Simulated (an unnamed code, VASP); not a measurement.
## HfO2: VASP beside the unnamed code

Wanted: the spread between two codes on one cell, functional and k mesh. The cell is taken from a series of runs on this material, whose earlier steps may have relaxed, scaled, displaced or heated it; both programs get it as it stands.

Method: plane waves, with VASP 6.6.1 beside it; LDA, in the unnamed code.

**1. Starting point**

Symmetry: I4/mmm, No. 139, tetragonal system. The conventional cell has a = 3.501 Å, b = 3.501 Å, c = 5.022 Å, α = 90.00°, β = 90.00°, γ = 90.00°. Nearest to O lie 4 Hf at 2.15 Å. Nearest to Hf lie 8 O at 2.15 Å. Farther neighbours and most contacts between anions are not listed.

As a file:

```
O Hf
1.0
     0.00000    2.47586    2.51116
     2.47586    0.00000    2.51116
     2.47586    2.47586    0.00000
O Hf
2 1
Direct
  0.25000 0.25000 0.25000
  0.75000 0.75000 0.75000
  0.00000 0.00000 0.00000
```

**2. VASP: zone-centre phonons, LDA**

Second derivatives magnify differences that forces hide, and they need a tight electronic threshold.

Lines of VASP's logs that name or quote its potential files are left out.

Input file INCAR:

```
SYSTEM = HfO2
PREC = Accurate
ENCUT = 600
EDIFF = 1E-08
NELM = 120
ISMEAR = 0
SIGMA = 0.01
LREAL = .FALSE.
ALGO = Normal
GGA = CA
NBANDS = 17
LASPH = .TRUE.
LORBIT = 11
LWAVE = .FALSE.
LCHARG = .FALSE.
ISIF = 2
IBRION = 8
LEPSILON = .TRUE.
GGA_COMPAT = .FALSE.
EFERMI = MIDGAP
KPAR = 2
```

Input file POSCAR:

```
HfO2
1.0
    0.0000000000      2.4758575873      2.5111553753
    2.4758575873      0.0000000000      2.5111553753
    2.4758575873      2.4758575873      0.0000000000
O Hf
2 1
Direct
    0.2500000000      0.2500000000      0.2500000000
    0.7500000000      0.7500000000      0.7500000000
    0.0000000000      0.0000000000      0.0000000000
```

Input file KPOINTS:

```
Automatic mesh
0
Gamma
8 8 8
0 0 0
```

The projector-augmented-wave data sets are O and Hf_pv (LDA family, release 64).

On the command line:

```
> mpirun -np 2 vasp_std
```

Numbers of over 12 decimals in the logs are rounded to 6 here.

Output:

```text
[banner, memory and clock lines left out]
running    2 mpi-ranks, on    1 nodes
 distrk:  each k-point on    1 cores,    2 groups
 distr:  one band on    1 cores,    1 groups

 POSCAR found type information on POSCAR O Hf
 POSCAR found :  2 types and       3 ions
 LDA part: xc-table for (Slater(with rela. corr.)+CA(PZ))
 , standard interpolation
 POSCAR, INCAR and KPOINTS ok, starting setup
 FFT: planning ... GRIDC
 FFT: planning ... GRID_SOFT
 FFT: planning ... GRID
 WAVECAR not read
 entering main loop
       N       E                     dE             d eps       ncg     rms          rms(c)
DAV:   1     0.100032289094E+03    0.10003E+03   -0.14039E+04  2006   0.145E+03
DAV:   2    -0.345633398754E+02   -0.13460E+03   -0.13148E+03  2644   0.318E+02
DAV:   3    -0.386255851210E+02   -0.40622E+01   -0.40494E+01  2325   0.497E+01
DAV:   4    -0.386482912440E+02   -0.22706E-01   -0.22699E-01  2561   0.406E+00
DAV:   5    -0.386484278562E+02   -0.13661E-03   -0.13661E-03  2364   0.297E-01    0.559E+01
DAV:   6    -0.332768051288E+02    0.53716E+01   -0.21959E+01  2043   0.341E+01    0.469E+01
DAV:   7    -0.331308623623E+02    0.14594E+00   -0.69109E-01  2290   0.720E+00    0.306E+01
DAV:   8    -0.330843082296E+02    0.46554E-01   -0.19673E-01  2074   0.421E+00    0.789E+00
DAV:   9    -0.330703602870E+02    0.13948E-01   -0.39372E-02  2138   0.173E+00    0.246E+00
DAV:  10    -0.330700284648E+02    0.33182E-03   -0.21717E-03  2459   0.365E-01    0.705E-02
DAV:  11    -0.330700226876E+02    0.57772E-05   -0.12082E-04  2415   0.907E-02    0.558E-02
DAV:  12    -0.330700232119E+02   -0.52427E-06   -0.58581E-06  2521   0.192E-02    0.206E-02
DAV:  13    -0.330700232684E+02   -0.56555E-07   -0.16484E-07  2493   0.360E-03    0.241E-03
DAV:  14    -0.330700232707E+02   -0.22169E-08   -0.26952E-09  1549   0.487E-04
   1 F= -.33070023E+02 E0= -.33070023E+02  d E =0.000000E+00
 Linear response reoptimize wavefunctions to high precision
DAV:   1    -0.330700232710E+02   -0.38926E-09   -0.98567E-10  1689   0.302E-04
DAV:   2    -0.330700232710E+02    0.17508E-10   -0.10698E-10  1152   0.848E-05
 Linear response G [H, r] |phi>, progress :
  Direction:   1
       N       E                     dE             d eps       ncg     rms
RMM:   1    -0.918278539726E+02   -0.91828E+02    0.72925E+02  2946   0.187E+02
RMM:   2    -0.899357650939E+02    0.18921E+01   -0.18022E+01  3213   0.289E+01
RMM:   3    -0.899643371345E+02   -0.28572E-01   -0.83653E-01  3985   0.388E+00
RMM:   4    -0.899725395664E+02   -0.82024E-02   -0.61756E-02  4125   0.837E-01
RMM:   5    -0.899731332217E+02   -0.59366E-03   -0.36910E-03  4155   0.187E-01
RMM:   6    -0.899731611235E+02   -0.27902E-04   -0.36646E-04  4168   0.475E-02
RMM:   7    -0.899731629508E+02   -0.18273E-05   -0.64739E-05  4159   0.144E-02
RMM:   8    -0.899731628218E+02    0.12903E-06    0.20586E-04  3840   0.580E-03
RMM:   9    -0.899731629453E+02   -0.12356E-06    0.20880E-04  3687   0.373E-03
RMM:  10    -0.899731630959E+02   -0.15058E-06    0.55496E-05  3524   0.316E-03
RMM:  11    -0.899731628245E+02    0.27141E-06    0.40471E-05  3198   0.302E-03
RMM:  12    -0.899731625386E+02    0.28589E-06   -0.25063E-05  2922   0.296E-03
RMM:  13    -0.899731625860E+02   -0.47421E-07   -0.34235E-05  2818   0.293E-03
 Linear response G [H, r] |phi>, progress :
  Direction:   2
       N       E                     dE             d eps       ncg     rms
RMM:   1    -0.890627709830E+02   -0.89063E+02    0.70478E+02  2976   0.184E+02
RMM:   2    -0.882868184000E+02    0.77595E+00   -0.16363E+01  3198   0.276E+01
RMM:   3    -0.883043448213E+02   -0.17526E-01   -0.72834E-01  3981   0.371E+00
RMM:   4    -0.883084844970E+02   -0.41397E-02   -0.50396E-02  4067   0.792E-01
RMM:   5    -0.883089373393E+02   -0.45284E-03   -0.46243E-03  4161   0.194E-01
RMM:   6    -0.883089745923E+02   -0.37253E-04   -0.45279E-04  4125   0.482E-02
RMM:   7    -0.883089758904E+02   -0.12980E-05   -0.72809E-05  4112   0.144E-02
RMM:   8    -0.883089787423E+02   -0.28520E-05   -0.36017E-05  3795   0.536E-03
RMM:   9    -0.883089778003E+02    0.94204E-06   -0.21618E-04  3615   0.313E-03
RMM:  10    -0.883089759375E+02    0.18628E-05   -0.86393E-04  3462   0.256E-03
RMM:  11    -0.883089758905E+02    0.46935E-07   -0.36467E-04  3171   0.242E-03
RMM:  12    -0.883089758099E+02    0.80649E-07   -0.77265E-04  2914   0.237E-03
RMM:  13    -0.883089757511E+02    0.58840E-07   -0.74084E-04  2781   0.236E-03
 Linear response G [H, r] |phi>, progress :
  Direction:   3
       N       E                     dE             d eps       ncg     rms
RMM:   1    -0.901103983993E+02   -0.90110E+02    0.72433E+02  2989   0.186E+02
RMM:   2    -0.890618968468E+02    0.10485E+01   -0.18004E+01  3184   0.286E+01
RMM:   3    -0.890833180115E+02   -0.21421E-01   -0.80570E-01  3929   0.384E+00
RMM:   4    -0.890884223190E+02   -0.51043E-02   -0.54856E-02  3976   0.811E-01
RMM:   5    -0.890889063387E+02   -0.48402E-03   -0.42980E-03  4065   0.193E-01
[...]
RMM:   6    -0.381734965392E+00   -0.88956E-03   -0.15133E-05  5742   0.276E-02    0.319E-02
RMM:   7    -0.381794389201E+00   -0.59424E-04   -0.14361E-06  5696   0.762E-03    0.700E-03
RMM:   8    -0.381803642099E+00   -0.92529E-05   -0.18853E-07  6051   0.184E-03    0.111E-03
[...]
Linear response progress:
  Degree of freedom:   1/  4
       N       E                     dE             d eps       ncg     rms          rms(c)
RMM:   1    -0.370094442346E+00   -0.37009E+00    0.22411E-01 11127   0.380E+00
RMM:   2    -0.358245188001E+00    0.11849E-01   -0.10721E-02  7922   0.691E-01    0.777E-01
RMM:   3    -0.359519586336E+00   -0.12744E-02   -0.92114E-04  7419   0.190E-01    0.463E-01
RMM:   4    -0.361693606028E+00   -0.21740E-02   -0.80713E-04  7527   0.185E-01    0.495E-02
RMM:   5    -0.361440097946E+00    0.25351E-03   -0.38324E-05  8720   0.370E-02    0.270E-02
RMM:   6    -0.361403628185E+00    0.36470E-04   -0.17004E-06  9298   0.625E-03    0.260E-02
RMM:   7    -0.361399437772E+00    0.41904E-05   -0.15194E-07  9260   0.163E-03    0.141E-02
RMM:   8    -0.361395288616E+00    0.41492E-05   -0.12069E-07  8746   0.202E-03    0.875E-03
RMM:   9    -0.361398188770E+00   -0.29002E-05   -0.60054E-08  9404   0.471E-04    0.263E-03
RMM:  10    -0.361398646841E+00   -0.45807E-06   -0.49048E-08 10066   0.183E-04    0.136E-04
RMM:  11    -0.361398590159E+00    0.56682E-07    0.97366E-08 10064   0.139E-04    0.664E-04
RMM:  12    -0.361398539919E+00    0.50240E-07    0.10763E-08 10244   0.121E-04    0.124E-04
RMM:  13    -0.361398538025E+00    0.18939E-08   -0.66387E-09 10027   0.114E-04    0.667E-06
 first order change of Fermi-energy  -0.79127E-04
 force on displaced ion       1 direction 1 : -12.972   0.000   0.000
 Born effective charge ion    1 direction 1 :  -2.762   0.000   0.000
 Linear response progress:
  Degree of freedom:   2/  4
       N       E                     dE             d eps       ncg     rms          rms(c)
RMM:   1    -0.370801885428E+00   -0.37080E+00    0.21905E-01  6935   0.380E+00
RMM:   2    -0.358187508796E+00    0.12614E-01   -0.11318E-02  5035   0.701E-01    0.793E-01
RMM:   3    -0.359449970471E+00   -0.12625E-02   -0.96505E-04  4673   0.194E-01    0.472E-01
RMM:   4    -0.361626051540E+00   -0.21761E-02   -0.83619E-04  4756   0.188E-01    0.505E-02
RMM:   5    -0.361370220524E+00    0.25583E-03   -0.39030E-05  5491   0.374E-02    0.272E-02
RMM:   6    -0.361331407567E+00    0.38813E-04   -0.16891E-06  5802   0.626E-03    0.257E-02
RMM:   7    -0.361326699392E+00    0.47082E-05   -0.12853E-07  5757   0.166E-03    0.137E-02
RMM:   8    -0.361320997259E+00    0.57021E-05   -0.93879E-08  5398   0.192E-03    0.780E-03
RMM:   9    -0.361323888800E+00   -0.28915E-05   -0.33042E-08  5860   0.441E-04    0.221E-03
RMM:  10    -0.361324304927E+00   -0.41613E-06   -0.28794E-08  6185   0.158E-04    0.257E-04
RMM:  11    -0.361324204911E+00    0.10002E-06   -0.31447E-09  6270   0.116E-04    0.580E-04
RMM:  12    -0.361324167347E+00    0.37564E-07    0.29990E-08  6348   0.996E-05    0.966E-05
RMM:  13    -0.361324168035E+00   -0.68806E-09    0.49722E-08  6213   0.927E-05    0.205E-06
 first order change of Fermi-energy   0.89873E-04
 force on displaced ion       1 direction 3 :   0.000   0.000 -12.053
 Born effective charge ion    1 direction 3 :   0.000   0.000  -2.811
 Linear response progress:
  Degree of freedom:   3/  4
       N       E                     dE             d eps       ncg     rms          rms(c)
RMM:   1    -0.230043077948E+00   -0.23004E+00    0.22420E+00  3974   0.951E+00
RMM:   2    -0.222076509827E+00    0.79666E-02   -0.27757E-02  4868   0.113E+00    0.889E-01
RMM:   3    -0.221302679551E+00    0.77383E-03   -0.10041E-03  5876   0.150E-01    0.465E-01
RMM:   4    -0.220700429242E+00    0.60225E-03   -0.11243E-04  6423   0.592E-02    0.209E-01
RMM:   5    -0.220371840842E+00    0.32859E-03   -0.18667E-05  6592   0.268E-02    0.224E-02
RMM:   6    -0.220388990192E+00   -0.17149E-04   -0.24350E-06  6393   0.892E-03    0.173E-02
RMM:   7    -0.220392922348E+00   -0.39322E-05   -0.29673E-07  7044   0.214E-03    0.125E-02
RMM:   8    -0.220391572089E+00    0.13503E-05   -0.44348E-06  6698   0.840E-04    0.695E-04
RMM:   9    -0.220391236829E+00    0.33526E-06   -0.25236E-06  7309   0.357E-04    0.548E-05
RMM:  10    -0.220391531068E+00   -0.29424E-06   -0.16131E-06  6838   0.190E-04    0.151E-05
RMM:  11    -0.220391576090E+00   -0.45022E-07   -0.84190E-07  7212   0.135E-04    0.733E-05
RMM:  12    -0.220391579996E+00   -0.39059E-08   -0.51218E-07  7258   0.111E-04    0.451E-05
RMM:  13    -0.220391591315E+00   -0.11319E-07   -0.25942E-07  6538   0.102E-04    0.315E-05
RMM:  14    -0.220391594145E+00   -0.28307E-08   -0.15969E-07  5942   0.965E-05    0.126E-05
RMM:  15    -0.220391596937E+00   -0.27912E-08   -0.97195E-08  5615   0.948E-05    0.304E-06
 first order change of Fermi-energy   0.73783E-04
 force on displaced ion       3 direction 1 :  -6.944   0.000   0.000
 Born effective charge ion    3 direction 1 :   5.524   0.000   0.000
 Linear response progress:
  Degree of freedom:   4/  4
       N       E                     dE             d eps       ncg     rms          rms(c)
RMM:   1    -0.229806557540E+00   -0.22981E+00    0.22596E+00  2518   0.949E+00
RMM:   2    -0.221893584486E+00    0.79130E-02   -0.27834E-02  3019   0.113E+00    0.916E-01
RMM:   3    -0.221108967031E+00    0.78462E-03   -0.10125E-03  3609   0.151E-01    0.482E-01
RMM:   4    -0.220497777977E+00    0.61119E-03   -0.11713E-04  3890   0.605E-02    0.215E-01
RMM:   5    -0.220169641690E+00    0.32814E-03   -0.19880E-05  4050   0.269E-02    0.222E-02
RMM:   6    -0.220188553265E+00   -0.18912E-04   -0.25212E-06  3891   0.914E-03    0.171E-02
RMM:   7    -0.220192338247E+00   -0.37850E-05   -0.79033E-07  4301   0.218E-03    0.125E-02
RMM:   8    -0.220191177399E+00    0.11608E-05   -0.60594E-06  4088   0.830E-04    0.499E-04
RMM:   9    -0.220190832721E+00    0.34468E-06   -0.51756E-06  4410   0.361E-04    0.199E-04
RMM:  10    -0.220191117778E+00   -0.28506E-06   -0.28180E-06  4172   0.191E-04    0.167E-05
RMM:  11    -0.220191168500E+00   -0.50722E-07   -0.12779E-06  4377   0.134E-04    0.633E-05
RMM:  12    -0.220191179055E+00   -0.10555E-07   -0.61663E-07  4329   0.111E-04    0.385E-05
RMM:  13    -0.220191188449E+00   -0.93942E-08   -0.30258E-07  3854   0.101E-04    0.281E-05
RMM:  14    -0.220191190553E+00   -0.21041E-08   -0.13186E-07  3427   0.963E-05    0.230E-05
RMM:  15    -0.220191195174E+00   -0.46208E-08   -0.55670E-08  3347   0.942E-05    0.450E-06
 first order change of Fermi-energy  -0.72033E-04
 force on displaced ion       3 direction 3 :   0.000   0.000  -6.860
 Born effective charge ion    3 direction 3 :   0.000   0.000   5.621
 Born effective charges drift removed
 Linear response finished
```

Hardware: 2 MPI ranks of AMD EPYC 9R45 (Zen 5), shared host.

(Part 1 of 2 ends here.)

[Lines on the potential files, build, host, timing and source positions are cut from VASP's logs without a mark.]

[Logs are printed without paths, hosts, clocks, repeated set-up lines and the standing remarks that a program may print on its own settings, such as how far it seeks lower states.]

[Hosts, paths, dates, database ids (printed as entryN), source tags and the programs' standing remarks are cut or masked in the printed files.]

[VASP runs that did not converge can be left out without a line of their own.]
